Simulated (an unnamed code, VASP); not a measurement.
# BaS in two plane-wave programs, part 2 of 2

Aim: how closely do two programs agree when they are given the same cell, functional and k mesh? The cell is taken from a series of VASP runs on this material, whose earlier steps may have relaxed, scaled or displaced it; both programs get it as it stands.

VASP 6.6.1 and the unnamed code.

So far: Set-up; the unnamed code: relaxation of cell and atoms, PBEsol, spin-orbit coupling.

### 3. VASP: relaxation of cell and atoms, PBEsol, spin-orbit coupling

Level of this step: PBEsol, spin-orbit coupling; plane waves and PAW (Ba_sv, S) (VASP).

The same cell, functional, mesh and smearing now go to VASP, with its own data sets and cutoff.

Lines of VASP's logs that name or quote its potential files are left out.

The input, INCAR:

```
SYSTEM = BaS
PREC = Accurate
ENCUT = 450
EDIFF = 1E-06
NELM = 100
ISMEAR = 0
SIGMA = 0.03
LREAL = .FALSE.
ALGO = Normal
GGA = PS
LNONCOLLINEAR = .TRUE.
MAGMOM = 0 0 0 0 0 0
NBANDS = 28
GGA_COMPAT = .FALSE.
LASPH = .TRUE.
LSORBIT = .TRUE.
LORBIT = 11
LWAVE = .FALSE.
LCHARG = .FALSE.
KPAR = 2
IBRION = 2
NSW = 50
ISIF = 3
EDIFFG = -0.01
```

The input, POSCAR:

```
BaS
1.0
    0.0000000000      3.1937500000      3.1937500000
    3.1937500000      0.0000000000      3.1937500000
    3.1937500000      3.1937500000      0.0000000000
Ba S
1 1
Direct
    0.0000000000      0.0000000000      0.0000000000
    0.5000000000      0.5000000000      0.5000000000
```

The input, KPOINTS:

```
Automatic mesh
0
Gamma
6 6 6
0 0 0
```

Potentials, in the order of the species: Ba_sv and S (PBE family, release 64).

Command:

```sh
$ mpirun -np 2 vasp_ncl
```

Numbers of over 12 decimals in the logs are rounded to 6 here.

Output:

```text
[banner, memory and clock lines left out]
running    2 mpi-ranks, on    1 nodes
 distrk:  each k-point on    1 cores,    2 groups
 distr:  one band on    1 cores,    1 groups

 POSCAR found type information on POSCAR BaS
 POSCAR found :  2 types and       2 ions
|                                                                             |
|               ----> ADVICE to this user running VASP <----                  |
|                                                                             |
|     You enforced a specific xc type in the INCAR file but a different       |
|     [... a line on the potential file left out ...]
|     I HOPE YOU KNOW WHAT YOU ARE DOING!                                     |
|                                                                             |

 LDA part: xc-table for (Slater+PW92), standard interpolation
 POSCAR, INCAR and KPOINTS ok, starting setup
 FFT: planning ... GRIDC
 FFT: planning ... GRID_SOFT
 FFT: planning ... GRID
 WAVECAR not read
 entering main loop
       N       E                     dE             d eps       ncg     rms          rms(c)
DAV:   1     0.874292334730E+02    0.87429E+02   -0.61786E+03   896   0.883E+02
DAV:   2    -0.540548595758E+01   -0.92835E+02   -0.85784E+02  1240   0.184E+02
DAV:   3    -0.112132631426E+02   -0.58078E+01   -0.57531E+01  1240   0.467E+01
DAV:   4    -0.113467907387E+02   -0.13353E+00   -0.13335E+00  1284   0.668E+00
DAV:   5    -0.113481282547E+02   -0.13375E-02   -0.13370E-02  1144   0.626E-01    0.459E+00
DAV:   6    -0.109134593806E+02    0.43467E+00   -0.65327E-01  1124   0.527E+00    0.334E+00
DAV:   7    -0.109092159137E+02    0.42435E-02   -0.21083E-01  1128   0.251E+00    0.155E+00
DAV:   8    -0.109136485951E+02   -0.44327E-02   -0.24243E-02  1012   0.969E-01    0.392E-01
DAV:   9    -0.109136516062E+02   -0.30111E-05   -0.36591E-03  1124   0.466E-01    0.188E-01
DAV:  10    -0.109139155163E+02   -0.26391E-03   -0.10073E-03  1140   0.163E-01    0.889E-02
DAV:  11    -0.109140634169E+02   -0.14790E-03   -0.98921E-05   996   0.674E-02    0.317E-02
DAV:  12    -0.109140969495E+02   -0.33533E-04   -0.37940E-05  1000   0.420E-02    0.354E-03
DAV:  13    -0.109140976225E+02   -0.67299E-06   -0.13503E-06  1020   0.783E-03
   1 F= -.10914098E+02 E0= -.10914098E+02  d E =-.109141E+02  mag=    -0.0000    -0.0000     0.0000
 curvature:   0.00 expect dE= 0.000E+00 dE for cont linesearch  0.000E+00
 trial: gam= 0.00000 g(F)=  0.165E-60 g(S)=  0.362E-02 ort = 0.000E+00 (trialstep = 0.100E+01)
 search vector abs. value=  0.362E-02
 bond charge predicted
       N       E                     dE             d eps       ncg     rms          rms(c)
DAV:   1    -0.109350846011E+02   -0.20988E-01   -0.51103E-01   984   0.509E+00    0.841E-01
DAV:   2    -0.109195631192E+02    0.15521E-01   -0.32210E-02   980   0.118E+00    0.345E-01
DAV:   3    -0.109152193433E+02    0.43438E-02   -0.11272E-02  1068   0.717E-01    0.166E-01
DAV:   4    -0.109152380841E+02   -0.18741E-04   -0.10282E-03  1312   0.172E-01    0.123E-01
DAV:   5    -0.109153184436E+02   -0.80360E-04   -0.11054E-04  1368   0.625E-02    0.465E-02
DAV:   6    -0.109153367370E+02   -0.18293E-04   -0.14193E-05  1364   0.199E-02    0.125E-02
DAV:   7    -0.109153390377E+02   -0.23008E-05   -0.13809E-06  1072   0.667E-03    0.236E-03
DAV:   8    -0.109153390946E+02   -0.56916E-07   -0.11913E-07   528   0.233E-03
   2 F= -.10915339E+02 E0= -.10915339E+02  d E =-.124147E-02  mag=     0.0000     0.0000     0.0000
 trial-energy change:   -0.001241  1 .order   -0.001217   -0.003618    0.001185
 step:   0.7590(harm=  0.7533)  dis= 0.00000  next Energy=   -10.915481 (dE=-0.138E-02)
 bond charge predicted
       N       E                     dE             d eps       ncg     rms          rms(c)
DAV:   1    -0.109166242558E+02   -0.12852E-02   -0.29484E-02   956   0.122E+00    0.199E-01
DAV:   2    -0.109157368003E+02    0.88746E-03   -0.19066E-03   976   0.285E-01    0.832E-02
DAV:   3    -0.109154834127E+02    0.25339E-03   -0.63928E-04  1060   0.172E-01    0.373E-02
DAV:   4    -0.109154815712E+02    0.18416E-05   -0.63048E-05  1336   0.428E-02    0.280E-02
DAV:   5    -0.109154831162E+02   -0.15450E-05   -0.51349E-06  1312   0.138E-02    0.107E-02
DAV:   6    -0.109154825296E+02    0.58654E-06   -0.88834E-07   852   0.508E-03
   3 F= -.10915483E+02 E0= -.10915483E+02  d E =-.138491E-02  mag=    -0.0000    -0.0000    -0.0000
 curvature:  -0.38 expect dE=-0.107E-06 dE for cont linesearch -0.107E-06
 trial: gam= 0.00000 g(F)=  0.465E-63 g(S)=  0.284E-06 ort =-0.321E-04 (trialstep = 0.952E+00)
 search vector abs. value=  0.284E-06
 reached required accuracy - stopping structural energy minimisation
```

Parts of OUTCAR (step 3):

```text
ion  position               nearest neighbor table
   1  0.000  0.000  0.000-   2 3.19   2 3.19   2 3.19   2 3.19   2 3.19   2 3.19
   2  0.500  0.500  0.500-   1 3.19   1 3.19   1 3.19   1 3.19   1 3.19   1 3.19

  LATTYP: Found a face centered cubic cell.
 ALAT       =     6.3875000000

 Subroutine GETGRP returns: Found 48 space group operations
 (whereof 48 operations were pure point group operations)

The static configuration has the point symmetry O_h .

 Found     16 irreducible k-points:

   k-points           NKPTS =     16   k-points in BZ     NKDIM =     16   number of bands    NBANDS=     28

   dimension x,y,z NGX =    32 NGY =   32 NGZ =   32
   dimension x,y,z NGXF=    64 NGYF=   64 NGZF=   64

   ENCUT  =  450.0 eV  33.07 Ry    5.75 a.u.   7.81  7.81  7.81*2*pi/ulx,y,z

   NELECT =      16.0000    total number of electrons

 k-points in reciprocal lattice and weights: Automatic mesh
   0.00000000  0.00000000  0.00000000       0.005
   0.16666667  0.00000000  0.00000000       0.037
   0.33333333  0.00000000  0.00000000       0.037
   0.50000000  0.00000000  0.00000000       0.019
   0.16666667  0.16666667  0.00000000       0.028
   0.33333333  0.16666667  0.00000000       0.111
   0.50000000  0.16666667  0.00000000       0.111
  -0.33333333  0.16666667  0.00000000       0.111
  -0.16666667  0.16666667  0.00000000       0.056
[...]
-0.33333333  0.33333333  0.16666667       0.111
  -0.33333333  0.50000000  0.16666667       0.056

 average (electrostatic) potential at core
       1 -36.5226       2 -87.7648

 E-fermi :   1.6239

 k-point     1 :       0.0000    0.0000    0.0000
  band No.  band energies     occupation
    ...
     12       1.3095      1.00000
     13       1.4566      1.00000
     14       1.4566      1.00000
     15       1.4566      1.00000
     16       1.4566      1.00000
     17       4.8727      0.00000
     18       4.8727      0.00000
     19       5.1642      0.00000
     20       5.1642      0.00000
     21       5.1642      0.00000
    ...

 k-point     2 :       0.1667    0.0000    0.0000
  band No.  band energies     occupation
    ...
     12       0.7100      1.00000
     13       1.0176      1.00000
     14       1.0176      1.00000
     15       1.0830      1.00000
     16       1.0830      1.00000
     17       5.2106      0.00000
     18       5.2106      0.00000
     19       5.5892      0.00000
     20       5.5892      0.00000
     21       5.6245      0.00000
    ...

 k-point     3 :       0.3333    0.0000    0.0000
  band No.  band energies     occupation
    ...
     12      -0.2347      1.00000
     13       0.4773      1.00000
     14       0.4773      1.00000
     15       0.5196      1.00000
     16       0.5196      1.00000
     17       5.7694      0.00000
     18       5.7694      0.00000
     19       6.7075      0.00000
     20       6.7075      0.00000
     21       6.7404      0.00000
    ...

  Total        0.0019821      0.0019821      0.0019821      0.0000000      0.0000000     -0.0000000
  in kB        0.0493445      0.0493445      0.0493445      0.0000000      0.0000000     -0.0000000
  external PRESSURE =       0.0493445 kB  Pullay stress =       0.0000000 kB

  energy-cutoff  :      450.00
  volume of cell :       64.36
      direct lattice vectors                 reciprocal lattice vectors
     0.000000000  3.180675874  3.180675874    -0.157199293  0.157199293  0.157199293
     3.180675874 -0.000000000  3.180675874     0.157199293 -0.157199293  0.157199293
     3.180675874  3.180675874  0.000000000     0.157199293  0.157199293 -0.157199293

 POSITION                                       TOTAL-FORCE (eV/Angst)
 -----------------------------------------------------------------------------------
      0.00000     -0.00000      0.00000         0.000000      0.000000      0.000000
      3.18068      3.18068      3.18068         0.000000     -0.000000     -0.000000
 -----------------------------------------------------------------------------------
    total drift:                               -0.000000     -0.000000     -0.000000

  FREE ENERGIE OF THE ION-ELECTRON SYSTEM (eV)
  ---------------------------------------------------
  free  energy   TOTEN  =       -10.9154825296 eV

  energy  without entropy=      -10.9154825296  energy(sigma->0) =      -10.91548253

 reached required accuracy - stopping structural energy minimisation

 Spin-Orbit-Coupling matrix elements
 Ion:    1  E_soc:     -0.3915075
 Ion:    2  E_soc:     -0.0024304

 total charge
# of ion       s       p       d       tot
------------------------------------------
    1        2.008   5.604   0.289   7.900
    2        1.317   2.405   0.000   3.722
--------------------------------------------------
tot          3.325   8.009   0.289  11.622

 magnetization (x)
# of ion       s       p       d       tot
------------------------------------------
    1        0.000  -0.000   0.000   0.000
    2       -0.000   0.000   0.000  -0.000
--------------------------------------------------
tot          0.000  -0.000   0.000   0.000

 magnetization (y)
# of ion       s       p       d       tot
------------------------------------------
    1       -0.000   0.000   0.000   0.000
    2       -0.000  -0.000   0.000  -0.000
--------------------------------------------------
tot         -0.000  -0.000   0.000  -0.000

 magnetization (z)
# of ion       s       p       d       tot
------------------------------------------
    1       -0.000  -0.000   0.000   0.000
    2       -0.000  -0.000   0.000  -0.000
--------------------------------------------------
tot         -0.000  -0.000   0.000   0.000

[... 3 further parts left out ...]
```

CONTCAR:

```
BaS
   1.00000000000000
     0.0000000000000000    3.1806758744258210    3.1806758744258210
     3.1806758744258210   -0.0000000000000000    3.1806758744258210
     3.1806758744258210    3.1806758744258210    0.0000000000000000
  Ba              S
     1     1
Direct
     0.0000000000000000    0.0000000000000000    0.0000000000000000
     0.5000000000000000    0.5000000000000000    0.5000000000000000
```

Harder data sets than Ba_sv exist (the GW ones), and pressures, volumes and forces can shift noticeably with them.

### 4. Differences

Known differences besides the potentials themselves: spin-orbit coupling enters by fully relativistic files in the unnamed code and inside the spheres in VASP; both relaxations stop at a tolerance, which leaves soft axes loose, and VASP keeps its plane-wave basis; the cutoff is 420 eV in the unnamed code and 450 eV in VASP; the unnamed code makes its cores anew for this functional, VASP keeps those of its PBE data sets; the unnamed code adds a Pulay correction to the stress that steers its cell, VASP none. Total energies have different zeros and are not compared.

The two programs side by side:

| quantity | unnamed code | VASP | difference |
| --- | --- | --- | --- |
| volume (Å³) | 63.48 | 64.36 | -1.37 % |
| edge a after relaxation, in the typed setting (Å) | 4.478 | 4.498 | -0.46 % |

The walks stopped with -0.02 GPa left in the unnamed code and 0.00 GPa in VASP; each walk ends within a tolerance, so the volume difference is uncertain by about these residues over the bulk modulus, most in soft cells.

A further unnamed-code single point at VASP's end cell gives -0.64 GPa where VASP has 0.00 GPa.

### 5. Outcome

| Property | Result |
| --- | --- |
| difference in volume (relaxation of cell and atoms, PBEsol, spin-orbit coupling) | -1.4 % |

**Reading.** The difference in volume is -1.4 % (relaxation of cell and atoms, PBEsol, spin-orbit coupling), beyond the 1.2 % picked in this series as the mark of a large difference, as far as the stopping tolerances let one tell. A pressure difference of -0.64 GPa at VASP's end cell goes with -1.4 % of volume. Such differences can come from data sets, numerical settings and the points named under the comparisons, not from the functional's error against experiment.

[Lines on the potential files, build, host, timing and source positions are cut from VASP's logs without a mark.]

[Logs are printed without paths, hosts, clocks, repeated set-up lines and the standing remarks that a program may print on its own settings, such as how far it seeks lower states.]

[Hosts, paths, dates, database ids (printed as entryN), source tags and the programs' standing remarks are cut or masked in the printed files.]
